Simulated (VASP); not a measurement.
# MgSi2P4 (a cell with a defect) in VASP: notebook, part 2 of 2

VASP 6.6.1. Earlier steps stand in the parts before.

## 3. Single point, PBE

Input file INCAR:

```
PREC     = Accurate       # precision mode
ENCUT    = 520            # plane-wave cutoff, eV
EDIFF    = 1E-6           # SCF threshold, eV
ISMEAR   = 1              # smearing method
SIGMA    = 0.15           # smearing width, eV
LREAL    = False          # projectors in reciprocal space
LASPH    = True           # aspherical terms in the spheres
NELM     = 100            # most SCF steps
ALGO     = Normal         # electronic algorithm
ISIF     = 2              # what is computed and relaxed
LWAVE    = False          # write WAVECAR
LCHARG   = False          # write CHGCAR
GGA      = PE             # functional
NBANDS   = 24             # bands
```

Input file KPOINTS:

```
regular mesh
0
Gamma
  3 3 3
```

Input file POSCAR:

```
MgSi2P4
1.0
    0.0000000000      5.7294450000      0.0000002800
    5.7294450000      0.0000000000      0.0000002800
    2.8647227500      2.8647227500     -5.0492007200
P Si Mg
4 2 1
Direct
    0.6473645261      0.1092738384      0.2657159591
    0.8895471350      0.9161451737      0.7346601396
    0.0840148470      0.6278200498      0.2658894494
    0.3729950161      0.3517611968      0.7348765495
   -0.0013713705      0.0014172067     -0.0001067496
    0.7490956086      0.2518554746      0.4990255726
    0.4982937484      0.5012383617      0.0005460824
```

Potentials or basis: VASP PAW PBE potentials, release 64 (P, Si, Mg).

Command:

```
$ cat potpaw_PBE.64/P/POTCAR potpaw_PBE.64/Si/POTCAR potpaw_PBE.64/Mg/POTCAR > POTCAR
$ mpirun -np 1 vasp_std > vasp.out
```

OUTCAR:

```text
PREC = Accurate
   ENCUT = 520
   EDIFF = 1E-6
   ISMEAR = 1
   LREAL = False
   LASPH = True
   NELM = 100
   ISIF = 2
   GGA = PE

 ion  position               nearest neighbor table
   1  0.647  0.109  0.266-   6 2.27   5 2.30   7 2.57
   2  0.890  0.916  0.735-   6 2.27   5 2.30   7 2.57
   3  0.084  0.628  0.266-   6 2.27   5 2.30   7 2.57
   4  0.373  0.352  0.735-   6 2.27   5 2.30   7 2.57
   5  0.999  0.001  1.000-   4 2.30   1 2.30   2 2.30   3 2.30
   6  0.749  0.252  0.499-   1 2.27   3 2.27   2 2.27   4 2.27
   7  0.498  0.501  0.001-   2 2.57   4 2.57   3 2.57   1 2.57

  LATTYP: Found a body centered tetragonal cell.
 ALAT       =     5.7294450000
 C/A-ratio  =     1.7625445397

  Lattice vectors:

 A1 = (  -2.8647227500,   2.8647222500,   5.0492010000)
 A2 = (   2.8647222500,  -2.8647227500,   5.0492010000)
 A3 = (   2.8647227500,   2.8647227500,  -5.0492007200)

Analysis of symmetry for initial positions (statically):
=====================================================================
[... 176 lines left out ...]
 cond. band min:       3.1100515693   @ k =  -0.3333   0.3333   0.0000
 fundamental gap:      0.1298472507
 Fermi energy:         3.0524348189

 k-point     1 :       0.0000    0.0000    0.0000
  band No.  band energies     occupation
      1      -9.0576      2.00000
      2      -6.3189      2.00000
      3      -6.3145      2.00000
      4      -6.0945      2.00000
      5      -4.9784      2.00000
      6      -1.3306      2.00000
[... 367 lines left out ...]
     23       8.3602      0.00000
     24       8.8049      0.00000

------------------------ aborting loop because EDIFF is reached ----------------------------------------

  FORCE on cell =-STRESS in cart. coord.  units (eV):
  Direction    XX          YY          ZZ          XY          YZ          ZX
  --------------------------------------------------------------------------------------
  -------------------------------------------------------------------------------------
  Total       -2.5477628     -2.5426434     -3.5038695      0.0238289      0.0003406      0.0039378
  in kB      -24.6275837    -24.5780976    -33.8696523      0.2303386      0.0032923      0.0380641
  external PRESSURE =     -27.6917779 kB  Pullay stress =       0.0000000 kB

 VOLUME and BASIS-vectors are now :
 -----------------------------------------------------------------------------
  energy-cutoff  :      520.00
  volume of cell :      165.75
      direct lattice vectors                 reciprocal lattice vectors
     0.000000000  5.729445000  0.000000280    -0.000000005  0.174536970  0.099025577
     5.729445000  0.000000000  0.000000280     0.174536970 -0.000000005  0.099025577
     2.864722750  2.864722750 -5.049200720     0.000000010  0.000000010 -0.198051137

 POSITION                                       TOTAL-FORCE (eV/Angst)
 -----------------------------------------------------------------------------------
      1.38728      4.47024     -1.34165        -0.011749     -0.010319     -0.016394
      7.35360      7.20121     -3.70945        -0.007044      0.017540      0.015611
      4.35876      1.24306     -1.34253         0.011921      0.009252     -0.015406
      4.12061      4.24227     -3.71054         0.007804     -0.016755      0.017211
      2.87254      8.58600     -5.04866        -0.000601      0.000294      0.002341
      2.87256      5.72147     -2.51968         0.000429      0.000082     -0.005054
      2.87338      2.85651     -0.00276        -0.000759     -0.000093      0.001690
 -----------------------------------------------------------------------------------
    total drift:                               -0.000007      0.000006      0.000110

  FREE ENERGIE OF THE ION-ELECTRON SYSTEM (eV)
  ---------------------------------------------------
  free  energy   TOTEN  =       -33.7168611734 eV

  energy  without entropy=      -33.7278223466  energy(sigma->0) =      -33.72051490
```

OSZICAR:

```text
N       E                     dE             d eps       ncg     rms          rms(c)
DAV:   1     0.944009630630E+02    0.94401E+02   -0.11454E+04   672   0.101E+03
DAV:   2    -0.265242930145E+02   -0.12093E+03   -0.11422E+03   896   0.158E+02
DAV:   3    -0.341814453076E+02   -0.76572E+01   -0.75545E+01   880   0.395E+01
DAV:   4    -0.343303080027E+02   -0.14886E+00   -0.14865E+00   856   0.675E+00
DAV:   5    -0.343344182187E+02   -0.41102E-02   -0.41097E-02   912   0.108E+00    0.900E+00
DAV:   6    -0.338258899118E+02    0.50853E+00   -0.66449E-01   800   0.301E+00    0.539E+00
DAV:   7    -0.337155847782E+02    0.11031E+00   -0.56695E-01   848   0.287E+00    0.129E+00
DAV:   8    -0.337168158211E+02   -0.12310E-02   -0.51856E-02   816   0.983E-01    0.552E-01
DAV:   9    -0.337163498706E+02    0.46595E-03   -0.10301E-02   864   0.426E-01    0.215E-01
DAV:  10    -0.337166579031E+02   -0.30803E-03   -0.14871E-03   888   0.188E-01    0.111E-01
DAV:  11    -0.337168006021E+02   -0.14270E-03   -0.29849E-04   912   0.754E-02    0.499E-02
DAV:  12    -0.337168498839E+02   -0.49282E-04   -0.81627E-05   888   0.424E-02    0.147E-02
DAV:  13    -0.337168604246E+02   -0.10541E-04   -0.17095E-05   896   0.209E-02    0.758E-03
DAV:  14    -0.337168611734E+02   -0.74885E-06   -0.80278E-07   656   0.478E-03
   1 F= -.33716861E+02 E0= -.33720515E+02  d E =0.109612E-01
```

stdout:

```text
POSCAR found type information on POSCAR P SiMg
 POSCAR found :  3 types and       7 ions
 scaLAPACK will be used
 LDA part: xc-table for (Slater+PW92), standard interpolation
 POSCAR, INCAR and KPOINTS ok, starting setup
 FFT: planning ... GRIDC
 FFT: planning ... GRID_SOFT
 FFT: planning ... GRID
 WAVECAR not read
 entering main loop
```

It took 43 s on 1 thread of AMD EPYC 9R45 (Zen 5), shared host; peak memory 0.3 GiB.

What came out:

* Free energy: -33.7169 eV
* Pressure: -2.8 GPa
* Largest force: 0.025 eV/Å
* Band gap on the k mesh: none (metal or under the smearing width)

Forces in eV/Å, atoms in the order of the input:
```
P   -0.012 -0.010 -0.016
P   -0.007  0.018  0.016
P    0.012  0.009 -0.015
P    0.008 -0.017  0.017
Si  -0.001  0.000  0.002
Si   0.000  0.000 -0.005
Mg  -0.001  0.000  0.002
```

Levels at points of the mesh, in eV from the Fermi level:
| k point | band 11 | band 12 | band 13 | band 14 | band 15 | band 16 | band 17 | band 18 | band 19 | band 20 |
| --- | --- | --- | --- | --- | --- | --- | --- | --- | --- | --- |
| (0.00, 0.00, 0.00) | -2.07 | -1.26 | -1.25 | 0.10 | 0.12 | 0.23 | 2.03 | 2.76 | 3.61 | 4.17 |

Caveat: the k mesh is coarse (spacing up to 0.42 Å⁻¹), so the values aren't converged.
